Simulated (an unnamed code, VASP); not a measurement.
# Ba2HN in two plane-wave programs

One calculation is typed for both programs; each brings its own data sets and cutoff. How far apart do they land?

Main program and level: unnamed code; plane waves, with VASP 6.6.1 beside it; single point at PBE, dielectric response at PBE and single point at PBE, spin-orbit coupling.

## (1) Set-up

The structure is trigonal, space group R-3m (No. 166). Conventional cell: a = 4.026 Å, b = 4.026 Å, c = 20.493 Å, α = 90.00°, β = 90.00°, γ = 120.00°. Nearest to Ba lie 3 N at 2.77 Å and 3 H at 3.01 Å. Nearest to N lie 6 Ba at 2.77 Å. Nearest to H lie 6 Ba at 3.01 Å. Farther neighbours and most contacts between anions are not listed.

As a file:

```
Ba N H
1.0
     2.01300    1.16221    6.83100
    -2.01300    1.16221    6.83100
     0.00000   -2.32441    6.83100
Ba N H
2 1 1
Direct
  0.75996 0.75996 0.75996
  0.24004 0.24004 0.24004
  0.50000 0.50000 0.50000
  0.00000 0.00000 0.00000
```

## (2) the unnamed code: single point, PBE

The unnamed code runs on its default PAW (the set named soft_2) files.

A single point gives forces, pressure and levels at one fixed geometry, so differences don't come from the geometry; what else differs is listed under the comparison.

File input.yaml:

```yaml
crystal:
  lattice:
    - [2.013, 1.1622060919, 6.831]
    - [-2.013, 1.1622060919, 6.831]
    - [0.0, -2.3244121838, 6.831]
  atoms:
    - { symbol: Ba, position: [0.75996, 0.75996, 0.75996] }
    - { symbol: Ba, position: [0.24004, 0.24004, 0.24004] }
    - { symbol: "N", position: [0.5, 0.5, 0.5] }
    - { symbol: H, position: [0.0, 0.0, 0.0] }
hamiltonian:
  xc: pbe
  pseudopotentials: { kind: paw }
kpoints:
  mp_grid: { grid: [9, 9, 9] }
scf:
  occupations: { method: gaussian, width: 0.05 }
  n_extra_bands: 5
output:
  forces: true
  stress: true
  eigenvalues: true
```

Run with:

```bash
$ dft run input.yaml --threads 2 --pin off --max-ram 4608MiB --backend cpu --events-out ev --progress --plain --runs-dir out
```

Numbers of over 12 decimals in the logs are rounded to 6 here.

The log of the run:

```text
basis.fft_grid_basis auto: the FFT boxes are laid along the combinations [[1, 0, -1], [0, 1, -1], [0, 0, 1]] of the cell's own vectors, 4.026, 4.026 and 7.216 Å long. The dense box has 27×27×50 points. Along the cell's own vectors, as sized, it would have 50×50×50, 3.43 times as many. Of the 12 symmetry operations that the crystal satisfies within crystal.symmetry.tolerance (time reversal apart; of a slab, those that [...]
scf.n_extra_bands = 5 over 13 filled bands (N_el = 26.0): the run solves 18 bands
Engine: dft, aarch64-unknown-linux-gnu
Pseudopotentials: kind: paw
Pseudopotential: Ba, paw, valence charge 10, recommended cutoff 420 eV (normal), Ba.paw
Pseudopotential: N, paw, valence charge 5, recommended cutoff 420 eV (normal), N.paw
Pseudopotential: H, paw, valence charge 1, recommended cutoff 420 eV (normal), H.paw
Functional definition: PBE
  parameter kappa = 0.804
  parameter beta = 0.066725
  exchange = pbe_x(kappa = kappa, mu = beta*pi^2/3)
  correlation = pbe_c(beta = beta)
Crystal: 4 atoms, lattice volume = 95.888 Å³
Basis set: ecut = 420 eV, 1895 PW (Γ), FFT grids on a1−a3, a2−a3, a3, exchange–correlation on 54×54×100 points (8 copies of the dense FFT grid, shifted against one another)
Bands: 18, of which v1, the nominal top of the filled ones, is band 13 counted from 1 (12 counted from 0)
Symmetry: 12 space group operations
Space group: R-3m (ITA 166), of the structure as read, at distance tolerance 4.6e-5 Å
k-points: 85 of 729
Non-local potential: Ba, projectors of the file, l = 0: 3, l = 1: 2, l = 2: 2, l = 3: 2
Non-local potential: N, projectors of the file, l = 0: 2, l = 1: 2, l = 2: 1
Non-local potential: H, projectors of the file, l = 0: 2, l = 1: 1
PAW form: soft (Blöchl's): semilocal exchange-correlation on the pseudo side does not see the compensation charge
PAW one-centre angular grid: Ba, 194 points (default); XC on 64 Gauss nodes
PAW one-centre angular grid: N, 110 points (default); XC on 64 Gauss nodes
PAW one-centre angular grid: H, 110 points (default); XC on 64 Gauss nodes
Initial density: superposition of atomic densities (neutral atoms: chi_scale 0, normalization atom), corrected by the library's trained network
Initial wavefunctions: pseudopotential atomic-orbital guess
Functional: x = pbe(κ = 0.804, μ = 0.219515), c = pbe(β = 0.066725)
SCF iter   1: F=—  HF=-12300.989360 eV  |F-HF|=—  |Δ(HF+E_count)|=         —  Δρ=1.50e-3  dr2=2.12e-3  ethr=1.77e-3  ⟨swp⟩=7.2  Hψ=9623  notcnv=0
preconditioner: auto → Resta (q_TF=auto, 2.195 Å⁻¹)  ε∞=3.5  [insulator: Δε(μ)=1.164 eV  Ē_g=11.294 eV  σ=0.050 eV  W_gap=1.00  n_scr=22 (ndim 8)  ℏωp=17.8 eV  f_vac=0.000  D(μ)=0.00/eV (n_scr^D=0)  ε∞_Penn≈3.5]
SCF iter   2: F=—  HF=-12300.989608 eV  |F-HF|=—  |Δ(HF+E_count)|=   2.48e-4  Δρ=8.17e-4  dr2=1.17e-3  ethr=8.16e-6  ⟨swp⟩=2.0  Hψ=2965  notcnv=0
SCF iter   3: F=—  HF=-12300.989685 eV  |F-HF|=—  |Δ(HF+E_count)|=   7.62e-5  Δρ=5.32e-4  dr2=3.34e-4  ethr=4.52e-6  ⟨swp⟩=2.0  Hψ=1785  notcnv=0
SCF iter   4: F=—  HF=-12300.989786 eV  |F-HF|=—  |Δ(HF+E_count)|=   1.02e-4  Δρ=3.33e-4  dr2=1.23e-4  ethr=1.28e-6  ⟨swp⟩=2.9  Hψ=2381  notcnv=0
SCF iter   5: F=—  HF=-12300.989789 eV  |F-HF|=—  |Δ(HF+E_count)|=   3.29e-6  Δρ=1.13e-4  dr2=1.57e-5  ethr=4.73e-7  ⟨swp⟩=2.0  Hψ=1736  notcnv=0
SCF iter   6: F=—  HF=-12300.989804 eV  |F-HF|=—  |Δ(HF+E_count)|=   1.47e-5  Δρ=1.35e-5  dr2=2.79e-7  ethr=6.04e-8  ⟨swp⟩=2.0  Hψ=2291  notcnv=0
SCF iter   7: F=-12300.989804 eV  HF=-12300.989804 eV  |F-HF|=3.53e-9  |Δ(HF+E_count)|=   1.46e-7  Δρ=3.89e-6  dr2=2.27e-8  ethr=3.85e-10  ⟨swp⟩=9.1  Hψ=8307  notcnv=0
SCF 1 converged in 7 iterations: F = -12300.989804 eV  dr2 = 2.27e-8
  greatest PAW one-centre occupation: 0.956 electrons in one spin orbital (limit 2), on the Ba atom at site 1 (counted from 0), in its partial waves of l = 0
SCF converged after 7 iterations
Free energy (F): -12300.989804 eV
Harris-Foulkes:  -12300.989804 eV  (|F-HF|=3.53e-9)
Internal energy: -12300.989804 eV  (E = F + TS)
E sigma→0 (E₀):  -12300.989804 eV
Fermi energy:    8.344590 eV
--- Per-component energies (eV) ---
  E_band       = -79.851989
  E_kinetic    = 479.437062
  E_local      = -901.942350  (includes V_loc(G=0)·N_el)
  E_nonlocal   = 161.511915
  E_hartree    = 316.289587
  E_xc         = -406.641351
  E_vxc        = -361.123943  (∫ρ·V_xc dr)
  E_paw        = -10578.728588  (= ΣΔE_a)
  E_vpaw       = -90.313871  (= ΣTr[D̂ρ^β])
  E_aug_tail   = -0.001006  (compensation charges beyond the density's cutoff)
  E_ewald      = -1370.915073
  E_smearing   = -0.000000  (= −TS)
  E_closure    = -0.000000  (closes the sum)
  Σ components = -12300.989804   (vs F -12300.989804, Δ=0.00e0)
--- Forces (eV/Å), atoms counted from 1 ---
  atom   1  Ba     0.00000000    -0.00000000     0.06876622
  atom   2  Ba     0.00000000     0.00000000    -0.06876622
  atom   3  N     -0.00000000     0.00000000     0.00000000
  atom   4  H     -0.00000000    -0.00000000     0.00000000
  max |Σ_I F_I| component: 2.63e-29 eV/Å
--- Stress (GPa, compression-positive) ---
        0.076390       0.000000       0.000000
        0.000000       0.076390       0.000000
        0.000000       0.000000       0.404960
  P = ⅓ Tr σ = 0.1859 GPa (1.859 kbar)
--- Band table (eV; the first three rows and the last of 85) ---
  k-point 0: bands = [... 9 lower, 4.8536, 6.2973, 7.1278, 7.1278, 10.9341, 11.0723, 11.3567, 11.3567, ... 1 higher]
  k-point 1: bands = [... 9 lower, 4.8396, 6.4947, 7.1851, 7.2728, 10.5321, 11.0666, 11.2595, 11.4845, ... 1 higher]
  k-point 2: bands = [... 9 lower, 4.9494, 6.8725, 7.3081, 7.3868, 10.0171, 10.5485, 11.1810, 11.8040, ... 1 higher]
  k-point 84: bands = [... 9 lower, 4.8862, 6.9065, 7.1069, 7.2001, 9.8071, 10.3538, 11.5763, 11.7219, ... 1 higher]
```

Wall time 8.7 s (2 threads of Arm Neoverse N1, shared host); peak memory 0.4 GiB; 17 s of CPU time.

The run ends at a pressure of 0.19 GPa, with forces up to 0.069 eV/Å.

## (3) VASP: single point, PBE

The same cell, functional, mesh and smearing now go to VASP, with its own data sets and cutoff.

Lines of VASP's logs that name or quote its potential files are left out.

File INCAR:

```
SYSTEM = Ba2HN
PREC = Accurate
ENCUT = 520
EDIFF = 1E-07
NELM = 100
ISMEAR = 0
SIGMA = 0.05
LREAL = .FALSE.
ALGO = Normal
GGA = PE
NBANDS = 56
LWAVE = .FALSE.
LCHARG = .FALSE.
KPAR = 4
LOPTICS = .TRUE.
NEDOS = 2000
CSHIFT = 0.1
```

File POSCAR:

```
Ba2HN
1.0
    2.0130000000      1.1622060919      6.8310000000
   -2.0130000000      1.1622060919      6.8310000000
    0.0000000000     -2.3244121838      6.8310000000
Ba N H
2 1 1
Direct
    0.7599600000      0.7599600000      0.7599600000
    0.2400400000      0.2400400000      0.2400400000
    0.5000000000      0.5000000000      0.5000000000
    0.0000000000      0.0000000000      0.0000000000
```

File KPOINTS:

```
Automatic mesh
0
Gamma
9 9 9
0 0 0
```

PAW data sets: Ba_sv_GW, N and H (PBE family, release 64).

Run with:

```bash
$ mpirun -np 4 vasp_std
```

The log of the run:

```text
[banner, memory and clock lines left out]
running    4 mpi-ranks, on    1 nodes
 distrk:  each k-point on    1 cores,    4 groups
 distr:  one band on    1 cores,    1 groups

 POSCAR found type information on POSCAR BaN H
 POSCAR found :  3 types and       4 ions
 LDA part: xc-table for (Slater+PW92), standard interpolation
 POSCAR, INCAR and KPOINTS ok, starting setup
 FFT: planning ... GRIDC
 FFT: planning ... GRID_SOFT
 FFT: planning ... GRID
 WAVECAR not read
 entering main loop
       N       E                     dE             d eps       ncg     rms          rms(c)
DAV:   1     0.237515957682E+03    0.23752E+03   -0.79791E+03  9520   0.420E+02
DAV:   2     0.465579985173E+01   -0.23286E+03   -0.20382E+03 10032   0.146E+02
DAV:   3    -0.251404133833E+02   -0.29796E+02   -0.28714E+02 11080   0.556E+01
DAV:   4    -0.266531503823E+02   -0.15127E+01   -0.15054E+01 15112   0.156E+01
DAV:   5    -0.266650278743E+02   -0.11877E-01   -0.11876E-01 14584   0.230E+00    0.127E+01
DAV:   6    -0.210999537879E+02    0.55651E+01   -0.25763E+01 15592   0.103E+01    0.788E+00
DAV:   7    -0.204317230911E+02    0.66823E+00   -0.27092E+00 14336   0.410E+00    0.357E+00
DAV:   8    -0.202872729725E+02    0.14445E+00   -0.70158E-01 13232   0.213E+00    0.121E+00
DAV:   9    -0.202863338979E+02    0.93907E-03   -0.65562E-02 14024   0.716E-01    0.643E-01
DAV:  10    -0.202925752860E+02   -0.62414E-02   -0.21831E-02 12912   0.388E-01    0.311E-01
DAV:  11    -0.202910507078E+02    0.15246E-02   -0.24425E-03 13184   0.126E-01    0.142E-01
DAV:  12    -0.202910318743E+02    0.18834E-04   -0.42049E-04 13272   0.582E-02    0.649E-02
DAV:  13    -0.202909954960E+02    0.36378E-04   -0.90652E-05 13848   0.264E-02    0.215E-02
DAV:  14    -0.202909979362E+02   -0.24402E-05   -0.12578E-05 13584   0.103E-02    0.696E-03
DAV:  15    -0.202909983239E+02   -0.38769E-06   -0.13158E-06 11312   0.287E-03    0.332E-03
DAV:  16    -0.202909983216E+02    0.22994E-08   -0.16030E-07 13192   0.106E-03
   1 F= -.20290998E+02 E0= -.20290998E+02  d E =-.164804E-11
 optical routines
 imaginary and real dielectric function
 recalculating local potential from charge density
 direction            1
 direction            2
 direction            3
```

OUTCAR, selected parts (step 3):

```text
ion  position               nearest neighbor table
   1  0.760  0.760  0.760-
   2  0.240  0.240  0.240-
   3  0.500  0.500  0.500-
   4  0.000  0.000  0.000-

  LATTYP: Found a trigonal (rhomboedric) cell.
 ALAT       =     7.2156394727
 COS(alpha) =     0.8443432731

 Subroutine GETGRP returns: Found 12 space group operations
 (whereof 12 operations were pure point group operations)

The static configuration has the point symmetry D_3d.

 Found     85 irreducible k-points:

   k-points           NKPTS =     85   k-points in BZ     NKDIM =     85   number of bands    NBANDS=     56

   dimension x,y,z NGX =    54 NGY =   54 NGZ =   54
   dimension x,y,z NGXF=   108 NGYF=  108 NGZF=  108

   ENCUT  =  520.0 eV  38.22 Ry    6.18 a.u.  13.42 13.42 13.42*2*pi/ulx,y,z

   NELECT =      26.0000    total number of electrons

 k-points in reciprocal lattice and weights: Automatic mesh
   0.00000000  0.00000000  0.00000000       0.001
   0.11111111  0.00000000 -0.00000000       0.008
   0.22222222 -0.00000000  0.00000000       0.008
   0.33333333  0.00000000  0.00000000       0.008
   0.44444444 -0.00000000  0.00000000       0.008
   0.11111111  0.11111111 -0.00000000       0.008
   0.22222222  0.11111111  0.00000000       0.016
   0.33333333  0.11111111  0.00000000       0.016
   0.44444444  0.11111111  0.00000000       0.016
[...]
0.44444444  0.44444444  0.44444444       0.003
  -0.44444444  0.44444444  0.44444444       0.008

 average (electrostatic) potential at core
       1 -81.3799       2 -81.3799       3 -61.9597       4 -30.4966

 E-fermi :   4.4700

 k-point     1 :       0.0000    0.0000    0.0000
  band No.  band energies     occupation
    ...
      9      -5.7114      2.00000
     10       1.3346      2.00000
     11       2.7806      2.00000
     12       3.6129      2.00000
     13       3.6129      2.00000
     14       7.4173      0.00000
     15       7.5553      0.00000
     16       7.8398      0.00000
     17       7.8398      0.00000
     18       8.8421      0.00000
    ...

 k-point     2 :       0.1111    0.0000   -0.0000
  band No.  band energies     occupation
    ...
      9      -5.6120      2.00000
     10       1.3208      2.00000
     11       2.9780      2.00000
     12       3.6700      2.00000
     13       3.7573      2.00000
     14       7.0150      0.00000
     15       7.5496      0.00000
     16       7.7427      0.00000
     17       7.9677      0.00000
     18       8.3811      0.00000
    ...

 k-point     3 :       0.2222   -0.0000    0.0000
  band No.  band energies     occupation
    ...
      9      -5.5077      2.00000
     10       1.4307      2.00000
     11       3.3558      2.00000
     12       3.7928      2.00000
     13       3.8707      2.00000
     14       6.4999      0.00000
     15       7.0307      0.00000
     16       7.6643      0.00000
     17       8.2873      0.00000
     18       8.5571      0.00000
    ...

  Total        0.0186063      0.0186063      0.2097388      0.0000000      0.0000000      0.0000000
  in kB        0.3108911      0.3108911      3.5045072      0.0000000      0.0000000      0.0000000
  external PRESSURE =       1.3754298 kB  Pullay stress =       0.0000000 kB

  energy-cutoff  :      520.00
  volume of cell :       95.89
      direct lattice vectors                 reciprocal lattice vectors
     2.013000000  1.162206092  6.831000000     0.248385494  0.143405432  0.048797150
    -2.013000000  1.162206092  6.831000000    -0.248385494  0.143405432  0.048797150
     0.000000000 -2.324412184  6.831000000     0.000000000 -0.286810864  0.048797150

 POSITION                                       TOTAL-FORCE (eV/Angst)
 -----------------------------------------------------------------------------------
      0.00000      0.00000     15.57386         0.000000     -0.000000      0.065576
      0.00000      0.00000      4.91914         0.000000      0.000000     -0.065576
      0.00000      0.00000     10.24650         0.000000      0.000000      0.000000
      0.00000      0.00000      0.00000        -0.000000      0.000000     -0.000000
 -----------------------------------------------------------------------------------
    total drift:                                0.000000     -0.000000     -0.000000

  FREE ENERGIE OF THE ION-ELECTRON SYSTEM (eV)
  ---------------------------------------------------
  free  energy   TOTEN  =       -20.2909983216 eV

  energy  without entropy=      -20.2909983216  energy(sigma->0) =      -20.29099832

 plasma frequency squared (from intraband transitions) (eV^2)
  --------------------------------------------------------------------------------------
       0.000       0.000       0.000
       0.000       0.000      -0.000
       0.000      -0.000       0.000

[... 3 further parts left out ...]
```

## (4) Differences

Known differences besides the PAW data sets themselves: the cutoff is 420 eV in the unnamed code and 520 eV in VASP; VASP leaves aspherical gradient terms in its spheres out (LASPH is not set), the unnamed code keeps them. Total energies have different zeros and are not compared.

The two programs side by side:

```
              quantity  unnamed  VASP  difference
gap on the k mesh (eV)   1.162  1.161      +0.001
```

Forces (eV/Å; atoms numbered as in POSCAR):

```
atom       unnamed x, y, z          VASP x, y, z
 Ba1   0.000, 0.000, 0.069   0.000, 0.000, 0.066
 Ba2  0.000, 0.000, -0.069  0.000, 0.000, -0.066
  N3   0.000, 0.000, 0.000   0.000, 0.000, 0.000
  H4   0.000, 0.000, 0.000   0.000, 0.000, 0.000
```

The forces differ by 1.3 meV/Å r.m.s., which is 4.9 % of the r.m.s. force of 0.03 eV/Å (both taken over all components).

## (5) VASP: dielectric response, PBE

The response to a field tests empty states and converges slowly with the mesh.

File INCAR:

```
SYSTEM = Ba2HN
PREC = Accurate
ENCUT = 520
EDIFF = 1E-08
NELM = 100
ISMEAR = 0
SIGMA = 0.01
LREAL = .FALSE.
ALGO = Normal
GGA = PE
NBANDS = 19
LWAVE = .FALSE.
LCHARG = .FALSE.
KPAR = 4
LEPSILON = .TRUE.
```

POSCAR is that of step 3.

KPOINTS is that of step 3.

Run with:

```bash
$ mpirun -np 4 vasp_std
```

The log of the run:

```text
[... set-up lines as in an earlier step ...]
 entering main loop
       N       E                     dE             d eps       ncg     rms          rms(c)
DAV:   1     0.299420684143E+03    0.29942E+03   -0.96192E+03  3230   0.124E+03
DAV:   2     0.152616791381E+02   -0.28416E+03   -0.27785E+03  5158   0.469E+02
DAV:   3    -0.251299172971E+02   -0.40392E+02   -0.39061E+02  5641   0.186E+02
DAV:   4    -0.266490268527E+02   -0.15191E+01   -0.15159E+01  5588   0.459E+01
[...]
DAV:  17    -0.202909983432E+02    0.82278E-07   -0.10772E-07  4016   0.218E-03    0.540E-04
DAV:  18    -0.202909983317E+02    0.11461E-07   -0.10886E-08  3812   0.932E-04    0.137E-04
DAV:  19    -0.202909983243E+02    0.73840E-08   -0.29238E-09  2358   0.779E-04
   1 F= -.20290998E+02 E0= -.20290998E+02  d E =-.157968E-12
 Linear response reoptimize wavefunctions to high precision
DAV:   1    -0.202909983319E+02   -0.75347E-08   -0.11892E-09  2741   0.614E-04
DAV:   2    -0.202909983319E+02   -0.31832E-10   -0.49974E-10  2338   0.458E-04
 Linear response G [H, r] |phi>, progress :
  Direction:   1
[...]
RMM:  14    -0.174914961542E+01   -0.81124E-06   -0.37738E-07 13285   0.707E-04    0.115E-05
RMM:  15    -0.174914992783E+01   -0.31241E-06   -0.30471E-07 12542   0.693E-04    0.353E-06
 change of polarisation eV/A/(eV/A) component  2 :     0.004     3.154    -0.000
 dielectric tensor                  component  2 :     0.008     6.952    -0.000
 Linear response to external field, progress :
  Direction:   3
       N       E                     dE             d eps       ncg     rms          rms(c)
RMM:   1    -0.624564676600E+00   -0.62456E+00    0.61866E-01  4102   0.131E+01
RMM:   2    -0.163426098958E+01   -0.10097E+01   -0.50369E-01  6179   0.287E+00    0.187E+00
RMM:   3    -0.144656667832E+01    0.18769E+00   -0.13448E-01  6741   0.225E+00    0.107E+00
RMM:   4    -0.149223576145E+01   -0.45669E-01   -0.23022E-01  7249   0.196E+00    0.452E-01
[...]
RMM:  14    -0.155371075617E+01    0.23325E-05    0.93381E-06  6258   0.778E-04    0.343E-05
RMM:  15    -0.155371277650E+01   -0.20203E-05    0.53000E-06  5779   0.743E-04    0.251E-05
RMM:  16    -0.155371255944E+01    0.21706E-06    0.66609E-06  5448   0.731E-04    0.595E-06
 change of polarisation eV/A/(eV/A) component  3 :     0.228     0.100     2.798
 dielectric tensor                  component  3 :     0.430     0.190     6.280
 Born effective charges drift removed
```

OUTCAR, selected parts (step 5):

```text
  Total        0.0187870      0.0187870      0.2098614      0.0000000      0.0000000     -0.0000000
  in kB        0.3139108      0.3139108      3.5065554      0.0000000      0.0000000     -0.0000000
  external PRESSURE =       1.3781257 kB  Pullay stress =       0.0000000 kB

 POSITION                                       TOTAL-FORCE (eV/Angst)
 -----------------------------------------------------------------------------------
      0.00000      0.00000     15.57386         0.000000     -0.000000      0.065507
      0.00000      0.00000      4.91914         0.000000      0.000000     -0.065507
      0.00000      0.00000     10.24650         0.000000     -0.000000      0.000000
      0.00000      0.00000      0.00000         0.000000     -0.000000     -0.000000
 -----------------------------------------------------------------------------------
    total drift:                                0.000000      0.000000     -0.000000

 MACROSCOPIC STATIC DIELECTRIC TENSOR (including local field effects in DFT)
 ------------------------------------------------------
           6.952276     0.000000    -0.000000
           0.000000     6.952276     0.000000
           0.000000     0.000000     6.280483
 ------------------------------------------------------

[... 1 part as in an earlier step ...]

[... 1 further part left out ...]
```

The dielectric response converges more slowly with the mesh than energies do, so tensor and charges may still move on a finer one.

(Part 1 of 2 ends here.)

[Lines on the potential files, build, host, timing and source positions are cut from VASP's logs without a mark.]

[Logs are printed without paths, hosts, clocks, repeated set-up lines and the standing remarks that a program may print on its own settings, such as how far it seeks lower states.]

[Hosts, paths, dates, database ids (printed as entryN), source tags and the programs' standing remarks are cut or masked in the printed files.]
